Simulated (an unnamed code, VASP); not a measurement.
## Cross-check of Cu4SeS between VASP and the unnamed code

Aim: how closely do two programs agree when they are given the same cell, functional and k mesh? The cell is invented: As first built, before any earlier steps moved the atoms (in the runner's words): it takes the Cu2Se structure with some of its atoms replaced by other elements, volume scaled by an estimate. It may not be a known or stable phase. The cell is taken from a series of VASP runs on this material, whose earlier steps may have relaxed, scaled or displaced it; both programs get it as it stands. Other levels of theory on this material are compared in a session of their own.

Method: plane waves, with VASP 6.6.1 beside it; band structure at PBE with D4, in the unnamed code.

### Step 1. The starting structure

Symmetry: C2, No. 5, monoclinic system. Conventional cell: a = 7.298 Å, b = 3.869 Å, c = 7.393 Å, α = 90.00°, β = 117.31°, γ = 90.00°. Nearest to Se lie 8 Cu at 2.36 to 3.04 Å. Nearest to Cu lie 1 S at 2.31 Å and 3 Se at 2.36 to 3.04 Å and 5 Cu at 2.57 to 3.02 Å. Nearest to Cu lie 2 S at 2.23 to 2.31 Å and 1 Se at 2.45 Å. S has 6 Cu at 2.23 to 2.31 Å nearest. As first built, before any earlier steps moved the atoms (in the runner's words): sites of the Cu2Se structure (space group 44) filled with other elements, volume scaled by an estimate. Farther neighbours and most contacts between anions are not listed.

### Step 2. The unnamed code: band structure, PBE with D4

The unnamed code runs on its default PAW (the set named soft_2) files.

A single point gives forces, pressure and levels at one fixed geometry, so differences don't come from the geometry; what else differs is listed under the comparison.

The input, input.yaml:

```yaml
crystal:
  lattice:
    - [3.6491357707, -1.9347036426, 0.0153901992]
    - [3.6491357707, 1.9347036426, 0.0153901992]
    - [-3.4197505146, 0.0, 6.5547616365]
  atoms:
    - { symbol: Se, position: [0.4979007059, 0.5020992941, 0.5] }
    - { symbol: Cu, position: [0.9960156288, 0.7536296853, 0.6691419502] }
    - { symbol: Cu, position: [0.4479453781, 0.2287934131, 0.133657285] }
    - { symbol: Cu, position: [0.2463703147, 0.0039843722, 0.3308580498] }
    - { symbol: Cu, position: [0.7712065869, 0.5520546219, 0.866342715] }
    - { symbol: S, position: [0.9298134806, 0.0701865194, 0.0] }
hamiltonian:
  xc: pbe
  pseudopotentials: { kind: paw }
  dispersion: d4
kpoints:
  mp_grid: { grid: [7, 7, 4] }
  band_path:
    path:
      - [0.0, 0.0, 0.0]
      - [-0.16667, -0.16667, 0.0]
      - [-0.33333, -0.33333, 0.0]
      - [-0.5, -0.5, 0.0]
      - [-0.50337, -0.50337, 0.01487]
      - [-0.50741, -0.50741, 0.03272]
      - [-0.5101, -0.5101, 0.04462]
      - [-0.50606, -0.50606, 0.22677]
      - [-0.50269, -0.50269, 0.37856]
      - [-0.51342, -0.48658, 0.5]
      - [-0.58052, -0.41948, 0.5]
      - [-0.66104, -0.33896, 0.5]
      - [-0.27878, 0.27878, 0.5]
      - [-0.1593, 0.1593, 0.5]
      - [-0.05974, 0.05974, 0.5]
      - [-0.06532, -0.06532, 0.56072]
      - [-0.22862, -0.22862, 0.71251]
      - [-0.42458, -0.42458, 0.89466]
      - [-0.52147, -0.47853, 0.0]
      - [-0.58586, -0.41414, 0.0]
      - [-0.63953, -0.36047, 0.0]
      - [-0.27121, 0.27121, 0.0]
      - [-0.1582, 0.1582, 0.0]
      - [-0.0226, 0.0226, 0.0]
      - [-0.1, 0.0, 0.0]
      - [-0.3, 0.0, 0.0]
      - [-0.46667, 0.0, 0.0]
      - [-0.36667, 0.0, 0.36667]
      - [-0.2, 0.0, 0.2]
      - [0.0, 0.0, 0.0]
    npoints: 1
scf:
  occupations: { method: gaussian, width: 0.05 }
  n_extra_bands: 9
output:
  forces: true
  stress: true
  eigenvalues: true
```

Command:

```console
> dft run input.yaml --threads 4 --pin off --max-ram 9216MiB --backend cpu --events-out ev --progress --plain --runs-dir out
```

Numbers of over 12 decimals in the logs are rounded to 6 here.

Log:

```text
scf.n_extra_bands = 9 over 49 filled bands (N_el = 98.0): the run solves 58 bands
Engine: dft, x86_64-unknown-linux-gnu
Pseudopotentials: kind: paw
Pseudopotential: Se, paw, valence charge 16, recommended cutoff 420 eV (normal), Se.paw
Pseudopotential: Cu, paw, valence charge 19, recommended cutoff 420 eV (normal), Cu.paw
Pseudopotential: S, paw, valence charge 6, recommended cutoff 420 eV (normal), S.paw
Functional definition: PBE
  parameter kappa = 0.804
  parameter beta = 0.066725
  exchange = pbe_x(kappa = kappa, mu = beta*pi^2/3)
  correlation = pbe_c(beta = beta)
Crystal: 6 atoms, lattice volume = 92.757 Å³
Basis set: ecut = 420 eV, 1815 PW (Γ), exchange–correlation on 60×60×100 points (8 copies of the dense FFT grid, shifted against one another)
Bands: 58, of which v1, the nominal top of the filled ones, is band 49 counted from 1 (48 counted from 0)
Symmetry: 2 space group operations
Space group: C2 (ITA 5), of the structure as read, at distance tolerance 4.5e-5 Å
k-points: 60 of 196 (time reversal used)
Non-local potential: Se, projectors of the file, l = 0: 2, l = 1: 2, l = 2: 3, l = 3: 1
Non-local potential: Cu, projectors of the file, l = 0: 3, l = 1: 2, l = 2: 3, l = 3: 1
Non-local potential: S, projectors of the file, l = 0: 2, l = 1: 2, l = 2: 2
PAW form: soft (Blöchl's): semilocal exchange-correlation on the pseudo side does not see the compensation charge
PAW one-centre angular grid: Se, 590 points (default); XC on 64 Gauss nodes
PAW one-centre angular grid: Cu, 590 points (default); XC on 64 Gauss nodes
PAW one-centre angular grid: S, 110 points (default); XC on 64 Gauss nodes
Initial density: superposition of atomic densities (neutral atoms: chi_scale 0, normalization atom), corrected by the library's trained network
Initial wavefunctions: pseudopotential atomic-orbital guess
Functional: x = pbe(κ = 0.804, μ = 0.219515), c = pbe(β = 0.066725)
SCF iter   1: F=—  HF=-32874.736393 eV  |F-HF|=—  |Δ(HF+E_count)|=         —  Δρ=2.42e-3  dr2=3.72e-3  ethr=1.77e-3  ⟨swp⟩=5.7  Hψ=12529  notcnv=0  defer=7
preconditioner: auto → Resta (q_TF=auto, 2.753 Å⁻¹)  ε∞=11.9  [insulator: Δε(μ)=0.304 eV  Ē_g=8.741 eV  σ=0.050 eV  W_gap=1.00  n_scr=30 (ndim 8)  ℏωp=28.9 eV  f_vac=0.052  D(μ)=0.00/eV (n_scr^D=0)  ε∞_Penn≈11.9]
SCF iter   2: F=—  HF=-32874.736233 eV  |F-HF|=—  |Δ(HF+E_count)|=   1.59e-4  Δρ=1.81e-3  dr2=1.63e-3  ethr=3.80e-6  ⟨swp⟩=2.0  Hψ=6011  notcnv=0  defer=55
SCF iter   3: F=—  HF=-32874.736198 eV  |F-HF|=—  |Δ(HF+E_count)|=   3.52e-5  Δρ=1.03e-3  dr2=7.38e-4  ethr=1.67e-6  ⟨swp⟩=2.1  Hψ=5657  notcnv=0  defer=55
SCF iter   4: F=—  HF=-32874.736241 eV  |F-HF|=—  |Δ(HF+E_count)|=   4.24e-5  Δρ=2.71e-4  dr2=7.40e-5  ethr=7.53e-7  ⟨swp⟩=2.0  Hψ=4868  notcnv=0  defer=55
SCF iter   5: F=—  HF=-32874.736281 eV  |F-HF|=—  |Δ(HF+E_count)|=   4.08e-5  Δρ=3.37e-4  dr2=6.71e-5  ethr=7.55e-8  ⟨swp⟩=2.0  Hψ=5009  notcnv=0  defer=55
SCF iter   6: F=—  HF=-32874.736271 eV  |F-HF|=—  |Δ(HF+E_count)|=   1.06e-5  Δρ=9.65e-5  dr2=8.19e-6  ethr=6.85e-8  ⟨swp⟩=2.0  Hψ=4615  notcnv=0  defer=55
SCF iter   7: F=—  HF=-32874.736271 eV  |F-HF|=—  |Δ(HF+E_count)|=   1.10e-7  Δρ=3.43e-5  dr2=1.13e-6  ethr=8.36e-9  ⟨swp⟩=2.0  Hψ=5020  notcnv=0  defer=55
SCF iter   8: F=—  HF=-32874.736272 eV  |F-HF|=—  |Δ(HF+E_count)|=   7.06e-7  Δρ=2.57e-5  dr2=4.32e-7  ethr=1.15e-9  ⟨swp⟩=2.0  Hψ=5223  notcnv=0  defer=55
SCF iter   9: F=-32874.736272 eV  HF=-32874.736272 eV  |F-HF|=7.39e-9  |Δ(HF+E_count)|=   5.03e-8  Δρ=5.38e-6  dr2=2.98e-8  ethr=1.02e-10  ⟨swp⟩=7.2  Hψ=15797  notcnv=0
SCF 1 converged in 9 iterations: F = -32874.736272 eV  dr2 = 2.98e-8
  greatest PAW one-centre occupation: 1.000 electrons in one spin orbital (limit 2), on the Cu atom at site 3 (counted from 0), in its partial waves of l = 0
NSCF: frozen V_eff on 30 k-points
SCF converged after 9 iterations
Free energy (F): -32874.736272 eV
Harris-Foulkes:  -32874.736272 eV  (|F-HF|=7.39e-9)
Internal energy: -32874.736272 eV  (E = F + TS)
E sigma→0 (E₀):  -32874.736272 eV
Entropy (-TS):   -0.000000 eV (-0.000 meV/atom)
Fermi energy:    12.930817 eV
--- Per-component energies (eV) ---
  E_band       = -2060.456698
  E_kinetic    = 1430.401363
  E_local      = -21875.052218  (includes V_loc(G=0)·N_el)
  E_nonlocal   = 1023.716444
  E_hartree    = 9824.032283
  E_xc         = -557.016438
  E_vxc        = -644.742815  (∫ρ·V_xc dr)
  E_paw        = -9190.150467  (= ΣΔE_a)
  E_vpaw       = -1642.839840  (= ΣTr[D̂ρ^β])
  E_aug_tail   = 0.000505  (compensation charges beyond the density's cutoff)
  E_ewald      = -13527.920091
  E_disp       = -2.747654  (pairwise vdW)
  E_smearing   = -0.000000  (= −TS)
  E_closure    = -0.000000  (closes the sum)
  Σ components = -32874.736272   (vs F -32874.736272, Δ=0.00e0)
--- Forces (eV/Å), atoms counted from 1 ---
  atom   1  Se     0.00000000     0.01569229     0.00000000
  atom   2  Cu    -0.00240332    -0.01076214     0.00711776
  atom   3  Cu    -0.00154348    -0.00445815    -0.00549632
  atom   4  Cu     0.00240332    -0.01076214    -0.00711776
  atom   5  Cu     0.00154348    -0.00445815     0.00549632
  atom   6  S      0.00000000     0.01476407     0.00000000
  max |Σ_I F_I| component: 1.58e-5 eV/Å
--- Stress (GPa, compression-positive) ---
       -0.009895       0.000000      -0.013924
        0.000000       0.188978       0.000000
       -0.013924       0.000000       0.088624
  P = ⅓ Tr σ = 0.0892 GPa (0.892 kbar)
--- Band table (eV; the first three rows and the last of 60) ---
  k-point 0: bands = [... 45 lower, 11.3039, 11.9174, 12.1095, 12.4368, 13.0801, 13.7537, 16.3409, 17.3622, ... 5 higher]
  k-point 1: bands = [... 45 lower, 11.2384, 11.5476, 12.0217, 12.2839, 13.5312, 13.8191, 16.0084, 17.6117, ... 5 higher]
  k-point 2: bands = [... 45 lower, 11.2241, 11.2653, 12.0273, 12.1494, 13.6798, 13.9705, 16.4065, 16.8010, ... 5 higher]
  k-point 59: bands = [... 45 lower, 10.5984, 10.6458, 11.3361, 11.3635, 15.0540, 15.6771, 16.3648, 16.6636, ... 5 higher]
```

Run time: 9.6 s. Hardware: 4 threads of AMD EPYC 7B13 (Zen 3), shared host; peak memory 0.64 GiB.

### Step 3. VASP: band structure, PBE with D4

The same cell, functional, mesh and smearing now go to VASP, with its own data sets and cutoff.

Lines of VASP's logs that name or quote its potential files are left out.

The input, INCAR:

```
SYSTEM = Cu4SeS
PREC = Accurate
ENCUT = 400
EDIFF = 1E-06
NELM = 100
ISMEAR = 0
SIGMA = 0.05
LREAL = .FALSE.
ALGO = Normal
GGA = PE
IVDW = 13
NBANDS = 44
LASPH = .TRUE.
LORBIT = 11
LWAVE = .FALSE.
LCHARG = .FALSE.
KPAR = 2
```

The input, POSCAR:

```
Cu4SeS
1.0
    3.6491357707     -1.9347036426      0.0153901992
    3.6491357707      1.9347036426      0.0153901992
   -3.4197505146      0.0000000000      6.5547616365
Se Cu S
1 4 1
Direct
    0.4979007059      0.5020992941      0.5000000000
    0.9960156288      0.7536296853      0.6691419502
    0.4479453781      0.2287934131      0.1336572850
    0.2463703147      0.0039843722      0.3308580498
    0.7712065869      0.5520546219      0.8663427150
    0.9298134806      0.0701865194      0.0000000000
```

The input, KPOINTS:

```
Automatic mesh
0
Gamma
7 7 4
0 0 0
```

The input, KPOINTS_OPT:

```
Line mode
16
Line-mode
Reciprocal
  0.00000000   0.00000000   0.00000000 GAMMA
 -0.50000000  -0.50000000   0.00000000 Y

 -0.50000000  -0.50000000   0.00000000 Y
 -0.51010438  -0.51010438   0.04461869 F

 -0.51010438  -0.51010438   0.04461869 F
 -0.50000000  -0.50000000   0.50000000 L

 -0.50000000  -0.50000000   0.50000000 L
 -0.70130527  -0.29869473   0.50000000 I

 -0.29869473   0.29869473   0.50000000 I1
  0.00000000   0.00000000   0.50000000 Z

  0.00000000   0.00000000   0.50000000 Z
 -0.48989562  -0.48989562   0.95538131 F1

 -0.50000000  -0.50000000   0.00000000 Y
 -0.66099132  -0.33900868   0.00000000 X1

 -0.33900868   0.33900868   0.00000000 X
  0.00000000   0.00000000   0.00000000 GAMMA

  0.00000000   0.00000000   0.00000000 GAMMA
 -0.50000000   0.00000000   0.00000000 N

 -0.50000000   0.00000000   0.50000000 M
  0.00000000   0.00000000   0.00000000 GAMMA
```

Potentials, in the order of the species: Se, Cu and S (PBE family, release 64).

Command:

```console
> mpirun -np 2 vasp_std
```

Log:

```text
[banner, memory and clock lines left out]
running    2 mpi-ranks, on    1 nodes
 distrk:  each k-point on    1 cores,    2 groups
 distr:  one band on    1 cores,    1 groups

 POSCAR found type information on POSCAR SeCuS
 POSCAR found :  3 types and       6 ions
 LDA part: xc-table for (Slater+PW92), standard interpolation
 POSCAR, INCAR and KPOINTS ok, starting setup
 FFT: planning ... GRIDC
 FFT: planning ... GRID_SOFT
 FFT: planning ... GRID
 WAVECAR not read
 entering main loop
       N       E                     dE             d eps       ncg     rms          rms(c)
DAV:   1     0.454751308305E+03    0.45475E+03   -0.19575E+04  5296   0.152E+03
DAV:   2     0.342182965745E+02   -0.42053E+03   -0.39764E+03  5288   0.337E+02
DAV:   3    -0.227765840614E+02   -0.56995E+02   -0.53583E+02  6000   0.145E+02
DAV:   4    -0.256974061800E+02   -0.29208E+01   -0.28922E+01  7772   0.388E+01
DAV:   5    -0.257439428764E+02   -0.46537E-01   -0.46510E-01  8092   0.471E+00    0.173E+01
DAV:   6    -0.250002935334E+02    0.74365E+00   -0.31337E+01  6696   0.102E+02    0.112E+01
DAV:   7    -0.227581221639E+02    0.22422E+01   -0.89584E+00  6688   0.607E+01    0.410E+00
DAV:   8    -0.228065081768E+02   -0.48386E-01   -0.81248E-01  7264   0.199E+01    0.222E+00
DAV:   9    -0.227689699394E+02    0.37538E-01   -0.31903E-01  6736   0.203E+01    0.115E+00
DAV:  10    -0.227492314115E+02    0.19739E-01   -0.66064E-02  7768   0.820E+00    0.220E-01
DAV:  11    -0.227502721451E+02   -0.10407E-02   -0.15972E-02  8472   0.183E+00    0.892E-02
DAV:  12    -0.227504373797E+02   -0.16523E-03   -0.25773E-03  6872   0.767E-01    0.398E-02
DAV:  13    -0.227504502420E+02   -0.12862E-04   -0.20950E-04  6804   0.266E-01    0.250E-02
DAV:  14    -0.227504544454E+02   -0.42033E-05   -0.62134E-05  7332   0.113E-01    0.132E-02
DAV:  15    -0.227504550820E+02   -0.63668E-06   -0.12934E-05  6288   0.737E-02    0.725E-03
DAV:  16    -0.227504541386E+02    0.94340E-06   -0.40404E-06  5008   0.359E-02
   1 F= -.25497390E+02 E0= -.25497390E+02  d E =-.410071E-07
 Start KPOINTS_OPT (optional k-point list driver)
k-point batch [1-60\160]
       N       E                     dE             ncg
DAV:   1     0.365362355952E+05   -0.39999E+05     5284
DAV:   2     0.114809442421E+05   -0.25055E+05     5280
DAV:   3     0.788449518065E+04   -0.35964E+04     6076
DAV:   4     0.770773301797E+04   -0.17676E+03     7196
DAV:   5     0.770428761364E+04   -0.34454E+01     7664
DAV:   6     0.770420529686E+04   -0.82317E-01     7628
DAV:   7     0.770420263171E+04   -0.26651E-02     7896
DAV:   8     0.770420254532E+04   -0.86387E-04     5104
DAV:   9     0.770420254364E+04   -0.16809E-05     4512
DAV:  10     0.770420254339E+04   -0.25414E-06     3928
[...]
k-point batch [121-160\160]
       N       E                     dE             ncg
DAV:   1     0.553025501326E+05   -0.31876E+04     3528
DAV:   2     0.385573089771E+05   -0.16745E+05     3524
DAV:   3     0.361531266245E+05   -0.24042E+04     3884
DAV:   4     0.360298326708E+05   -0.12329E+03     4832
DAV:   5     0.360276975296E+05   -0.21351E+01     4912
DAV:   6     0.360276382008E+05   -0.59329E-01     4948
DAV:   7     0.360276355103E+05   -0.26905E-02     5196
DAV:   8     0.360276354187E+05   -0.91600E-04     3412
DAV:   9     0.360276354176E+05   -0.11668E-05     2896
DAV:  10     0.360276354174E+05   -0.13272E-06     2324
```

(Part 1 of 2 ends here.)

[Lines on the potential files, build, host, timing and source positions are cut from VASP's logs without a mark.]

[Logs are printed without paths, hosts, clocks, repeated set-up lines and the standing remarks that a program may print on its own settings, such as how far it seeks lower states.]

[Hosts, paths, dates, database ids (printed as entryN), source tags and the programs' standing remarks are cut or masked in the printed files.]
